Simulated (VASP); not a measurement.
# ScIr2 (Fd-3m) in VASP: notebook, part 2 of 2

VASP 6.6.1.

### Step 3. Single point, r2SCAN (15.11 Å³/atom)

This run uses another cell than the first one, of 15.11 Å³/atom.

Input file POSCAR:

```
ScIr2
1.0
    0.0000000000      3.5655965122      3.5655965122
    3.5655965122      0.0000000000      3.5655965122
    3.5655965122      3.5655965122      0.0000000000
Sc Ir
2 4
Direct
    0.5000000000      0.5000000000      0.5000000000
    0.7500000000      0.7500000000      0.7500000000
    0.1250000000      0.1250000000      0.1250000000
    0.6250000000      0.1250000000      0.1250000000
    0.1250000000      0.1250000000      0.6250000000
    0.1250000000      0.6250000000      0.1250000000
```

Input file INCAR.step1:

```
ALGO = Normal ; EDIFF = 1E-4
ENCUT = 520 ; GGA = PE
ISMEAR = 0 ; LASPH = True
LCHARG = False ; LREAL = False
LWAVE = True ; NBANDS = 38
NELM = 100 ; PREC = Accurate
SIGMA = 0.1
```

Input file INCAR.step2:

```
ALGO = Normal ; EDIFF = 1E-6
ENCUT = 520 ; ISIF = 2
ISMEAR = 0 ; ISTART = 1
LASPH = True ; LCHARG = False
LMIXTAU = True ; LREAL = False
LWAVE = False ; METAGGA = R2SCAN
NBANDS = 38 ; NELM = 100
PREC = Accurate ; SIGMA = 0.1
```

Input file KPOINTS:

```
k-points
0
Gamma
  8 8 8
```

Potentials or basis: VASP PAW PBE potentials, release 64 (Sc_sv, Ir).

Run with:

```
$ cat potpaw_PBE.64/Sc_sv/POTCAR potpaw_PBE.64/Ir/POTCAR > POTCAR
$ cp INCAR.step1 INCAR
$ mpirun -np 1 vasp_std > vasp.out
$ cp INCAR.step2 INCAR
$ mpirun -np 1 vasp_std > vasp.out
```

OUTCAR:

```text
EDIFF = 1E-6
   ENCUT = 520
   ISIF = 2
   ISMEAR = 0
   ISTART = 1
   LASPH = True
   LREAL = False
   METAGGA = R2SCAN
   NELM = 100
   PREC = Accurate

 ion  position               nearest neighbor table
   1  0.500  0.500  0.500-   3 2.96   5 2.96   6 2.96   3 2.96   4 2.96   5 2.96   3 2.96   4 2.96
                             6 2.96   4 2.96   5 2.96   6 2.96   2 3.09   2 3.09   2 3.09   2 3.09
   2  0.750  0.750  0.750-   3 2.96   4 2.96   6 2.96   3 2.96   4 2.96   5 2.96   3 2.96   5 2.96
                             6 2.96   4 2.96   5 2.96   6 2.96   1 3.09   1 3.09   1 3.09   1 3.09
   3  0.125  0.125  0.125-   4 2.52   5 2.52   6 2.52   5 2.52   6 2.52   4 2.52   1 2.96   2 2.96
                             1 2.96   2 2.96   1 2.96   2 2.96
   4  0.625  0.125  0.125-   3 2.52   5 2.52   6 2.52   3 2.52   5 2.52   6 2.52   2 2.96   1 2.96
                             2 2.96   1 2.96   1 2.96   2 2.96
   5  0.125  0.125  0.625-   3 2.52   3 2.52   4 2.52   6 2.52   6 2.52   4 2.52   1 2.96   2 2.96
                             1 2.96   2 2.96   1 2.96   2 2.96
   6  0.125  0.625  0.125-   3 2.52   5 2.52   3 2.52   4 2.52   5 2.52   4 2.52   1 2.96   2 2.96
                             1 2.96   2 2.96   1 2.96   2 2.96

  LATTYP: Found a face centered cubic cell.
 ALAT       =     7.1311930244

  Lattice vectors:

 A1 = (   0.0000000000,   3.5655965122,   3.5655965122)
 A2 = (   3.5655965122,   0.0000000000,   3.5655965122)
 A3 = (   3.5655965122,   3.5655965122,   0.0000000000)

Analysis of symmetry for initial positions (statically):
=====================================================================
 Subroutine PRICEL returns:
 Original cell was already a primitive cell.

 Routine SETGRP: Setting up the symmetry group for a
 face centered cubic supercell.

 Subroutine GETGRP returns: Found 48 space group operations
 (whereof 24 operations were pure point group operations)
 out of a pool of 48 trial point group operations.

[... 145 lines left out ...]
  volume/ion in A,a.u.               =      15.11       101.97
  Fermi-wavevector in a.u.,A,eV,Ry     =   1.410615  2.665677 27.073361  1.989836
  Thomas-Fermi vector in A             =   2.532551
   LORBIT       =      0    0 simple, 1 ext, 2 COOP (PROOUT), +10 PAW based schemes
   METAGGA = R2SCAN    functional components
   LHFCALC =     F    Hartree Fock is set to
   AEXX    =    0.0000 exact exchange contribution
   IVDW    =     0    specifies the selected vdW correction
   LEPSILON=     F    determine dielectric tensor
   LRPA    =     F    only Hartree local field effects (RPA)
 non-spin polarized calculation
 Gauss-broadening in eV      SIGMA  =   0.10
  energy-cutoff  :      520.00
  volume of cell :       90.66
 maximum number of plane-waves:      2468
 NGX is ok and might be reduce to    40
   NGX = 19   NGY = 19   NGZ = 19

 number of electron      58.0000001 magnetization

 Free energy of the ion-electron system (eV)
  ---------------------------------------------------
  ext. energy  EPLUGINS =         0.00000000
  ---------------------------------------------------
  free energy    TOTEN  =      -236.36910412 eV

  energy without entropy =     -236.35188133  energy(sigma->0) =     -236.36049273

 E-fermi :   8.7320     XC(G=0): -14.0866

 val. band max:        8.7242013939   @ k =   0.1250   0.1250   0.0000
 cond. band min:       8.7319826542   @ k =  -0.1250   0.1250   0.0000
 fundamental gap:      0.0077812603
 Fermi energy:         8.7319736310

 k-point     1 :       0.0000    0.0000    0.0000
  band No.  band energies     occupation
      1     -42.8976      2.00000
      2     -42.8189      2.00000
      3     -20.6592      2.00000
      4     -20.6592      2.00000
      5     -20.6592      2.00000
      6     -20.4672      2.00000
[... 973 lines left out ...]
     37      11.7426      0.00000
     38      11.9361      0.00000

 [... further k-points ...]

------------------------ aborting loop because EDIFF is reached ----------------------------------------

  FORCE on cell =-STRESS in cart. coord.  units (eV):
  Direction    XX          YY          ZZ          XY          YZ          ZX
  --------------------------------------------------------------------------------------
  -------------------------------------------------------------------------------------
  Total       16.8227563     16.8227563     16.8227563      0.0000000      0.0000000      0.0000000
  in kB      297.2905821    297.2905821    297.2905821      0.0000000      0.0000000      0.0000000
  external PRESSURE =     297.2905821 kB  Pullay stress =       0.0000000 kB

 VOLUME and BASIS-vectors are now :
 -----------------------------------------------------------------------------
  energy-cutoff  :      520.00
  volume of cell :       90.66
      direct lattice vectors                 reciprocal lattice vectors
     0.000000000  3.565596512  3.565596512    -0.140228991  0.140228991  0.140228991
     3.565596512  0.000000000  3.565596512     0.140228991 -0.140228991  0.140228991
     3.565596512  3.565596512  0.000000000     0.140228991  0.140228991 -0.140228991

 POSITION                                       TOTAL-FORCE (eV/Angst)
 -----------------------------------------------------------------------------------
      3.56560      3.56560      3.56560        -0.000000     -0.000000      0.000000
      5.34839      5.34839      5.34839         0.000000      0.000000     -0.000000
      0.89140      0.89140      0.89140         0.000000     -0.000000      0.000000
      0.89140      2.67420      2.67420         0.000000     -0.000000      0.000000
      2.67420      2.67420      0.89140         0.000000     -0.000000      0.000000
      2.67420      0.89140      2.67420         0.000000     -0.000000      0.000000
 -----------------------------------------------------------------------------------
    total drift:                               -0.000000     -0.000000      0.000000

  FREE ENERGIE OF THE ION-ELECTRON SYSTEM (eV)
  ---------------------------------------------------
  free  energy   TOTEN  =      -236.3691041232 eV

  energy  without entropy=     -236.3518813341  energy(sigma->0) =     -236.36049273
```

Wall time 3.1 min (1 thread of Intel Xeon 6975P-C (Granite Rapids), shared host); peak memory 0.3 GiB.

What came out:

```
Free energy            : -236.3691 eV
Pressure               : 29.7 GPa
Band gap on the k mesh : zero (bands 29 and 30 overlap by 0.78 eV)
```

Caveat: the cell stands under pressure; the PAW data sets were made with another functional, which shifts forces and pressure a little; spin-orbit coupling is left out, which moves the levels of the heavy elements.

### Step 4. Single point, r2SCAN (15.61 Å³/atom)

This run uses another cell than the first one, of 15.61 Å³/atom.

Changes to POSCAR since step 3:

```diff
@@ -2,5 +2,5 @@
 1.0
-    0.0000000000      3.5655965122      3.5655965122
-    3.5655965122      0.0000000000      3.5655965122
-    3.5655965122      3.5655965122      0.0000000000
+    0.0000000000      3.6043560326      3.6043560326
+    3.6043560326      0.0000000000      3.6043560326
+    3.6043560326      3.6043560326      0.0000000000
 Sc Ir
```

Input file INCAR.step1:

```
SYSTEM = ScIr2
PREC = Accurate
ENCUT = 520
ISMEAR = 0
SIGMA = 0.1
LREAL = .FALSE.
LASPH = .TRUE.
NELM = 80
NBANDS = 38
GGA = PE
ALGO = Normal
EDIFF = 1E-4
LWAVE = .TRUE.
LCHARG = .FALSE.
```

Input file INCAR.step2:

```
SYSTEM = ScIr2
PREC = Accurate
ENCUT = 520
EDIFF = 1E-6
ISMEAR = 0
SIGMA = 0.1
LREAL = .FALSE.
LASPH = .TRUE.
NELM = 80
ALGO = Normal
ISIF = 2
LWAVE = .FALSE.
LCHARG = .FALSE.
METAGGA = R2SCAN
LMIXTAU = .TRUE.
NBANDS = 38
ISTART = 1
```

Input file KPOINTS:

```
Automatic mesh
0
G
  8 8 8
  0 0 0
```

Run with:

```
$ cat potpaw_PBE.64/Sc_sv/POTCAR potpaw_PBE.64/Ir/POTCAR > POTCAR
$ cp INCAR.step1 INCAR
$ mpirun -np 1 vasp_std > vasp.out
$ cp INCAR.step2 INCAR
$ mpirun -np 1 vasp_std > vasp.out
```

It took 3.2 min on 1 thread of Intel Xeon 6975P-C (Granite Rapids), shared host; peak memory 0.31 GiB.

It converged, with:

* Free energy: -236.8184 eV
* Pressure: 18.7 GPa
* Band gap on the k mesh: zero (bands 29 and 30 overlap by 0.73 eV)

Levels at points of the mesh, in eV from the Fermi level:
| k point | band 26 | band 27 | band 28 | band 29 | band 30 | band 31 | band 32 | band 33 |
| --- | --- | --- | --- | --- | --- | --- | --- | --- |
| (0.00, 0.00, 0.00) | -0.68 | -0.66 | -0.66 | -0.36 | -0.36 | -0.36 | 1.53 | 2.37 |
| (0.50, 0.00, 0.00) | -0.90 | -0.84 | -0.29 | -0.29 | 0.95 | 0.95 | 1.19 | 1.21 |
| (0.50, 0.50, 0.00) | -2.99 | -0.72 | -0.72 | -0.58 | -0.58 | 0.58 | 0.58 | 2.18 |

Caveat: the cell stands under pressure; the PAW data sets were made with another functional, which shifts forces and pressure a little; spin-orbit coupling is left out, which moves the levels of the heavy elements.

### Step 5. Single point, r2SCAN (16.11 Å³/atom)

This run uses another cell than the first one, of 16.11 Å³/atom.

Changes to POSCAR since step 4:

```diff
@@ -2,5 +2,5 @@
 1.0
-    0.0000000000      3.6043560326      3.6043560326
-    3.6043560326      0.0000000000      3.6043560326
-    3.6043560326      3.6043560326      0.0000000000
+    0.0000000000      3.6422994108      3.6422994108
+    3.6422994108      0.0000000000      3.6422994108
+    3.6422994108      3.6422994108      0.0000000000
 Sc Ir
```

Input file INCAR.step1:

```
  PREC = Accurate
  ENCUT = 520
  ISMEAR = 0
  SIGMA = 0.1
  LREAL = F
  LASPH = T
  NELM = 60
  NBANDS = 38
  GGA = PE
  ALGO = Normal
  EDIFF = 1E-4
  LWAVE = T
  LCHARG = F
```

Input file INCAR.step2:

```
  PREC = Accurate
  ENCUT = 520
  EDIFF = 1E-7
  ISMEAR = 0
  SIGMA = 0.1
  LREAL = F
  LASPH = T
  NELM = 60
  ALGO = Normal
  ISIF = 2
  LWAVE = F
  LCHARG = F
  METAGGA = R2SCAN
  LMIXTAU = T
  NBANDS = 38
  ISTART = 1
```

Input file KPOINTS:

```
Automatic mesh
0
Gamma
  8 8 8
```

Run with:

```
$ cat potpaw_PBE.64/Sc_sv/POTCAR potpaw_PBE.64/Ir/POTCAR > POTCAR
$ cp INCAR.step1 INCAR
$ mpirun -np 1 vasp_std > vasp.out
$ cp INCAR.step2 INCAR
$ mpirun -np 1 vasp_std > vasp.out
```

Run time: 3.6 min. Hardware: 1 thread of Intel Xeon 6975P-C (Granite Rapids), shared host; peak memory 0.31 GiB.

Results (log left out):

```yaml
Free_energy: -237.0774 eV
Pressure: 9.3 GPa
Band_gap_on_the_k_mesh: zero (bands 29 and 30 overlap by 0.70 eV)
```

Levels at points of the mesh, in eV from the Fermi level:
```csv
k point,band 26,band 27,band 28,band 29,band 30,band 31,band 32,band 33
"(0.00, 0.00, 0.00)",-0.66,-0.61,-0.61,-0.34,-0.34,-0.34,1.43,2.29
"(0.50, 0.00, 0.00)",-0.87,-0.81,-0.29,-0.29,0.95,0.95,1.15,1.18
"(0.50, 0.50, 0.00)",-2.86,-0.69,-0.69,-0.55,-0.55,0.56,0.56,2.11
```

Caveat: the cell stands under pressure; the PAW data sets were made with another functional, which shifts forces and pressure a little; spin-orbit coupling is left out, which moves the levels of the heavy elements.

### Step 6. Overview

```tsv
cell	gap on the mesh (eV)	pressure (GPa)
a = 4.986 Å, angles 60.0°, 6 atoms	none	42.8
a = 5.043 Å, angles 60.0°, 6 atoms	none	29.7
a = 5.097 Å, angles 60.0°, 6 atoms	none	18.7
a = 5.151 Å, angles 60.0°, 6 atoms	none	9.3
```

Alike in all rows: task single point; level r2SCAN; potentials or basis VASP PAW PBE potentials, release 64 (Sc_sv, Ir); no spin polarisation; k mesh 8 × 8 × 8; cutoff (eV) 520; smearing gaussian 0.1 eV.

Caveats: the cell stands under pressure; the PAW data sets were made with another functional, which shifts forces and pressure a little; spin-orbit coupling is left out, which moves the levels of the heavy elements.

Total energies depend on the potentials used, so only differences within one code and one set of settings carry meaning.
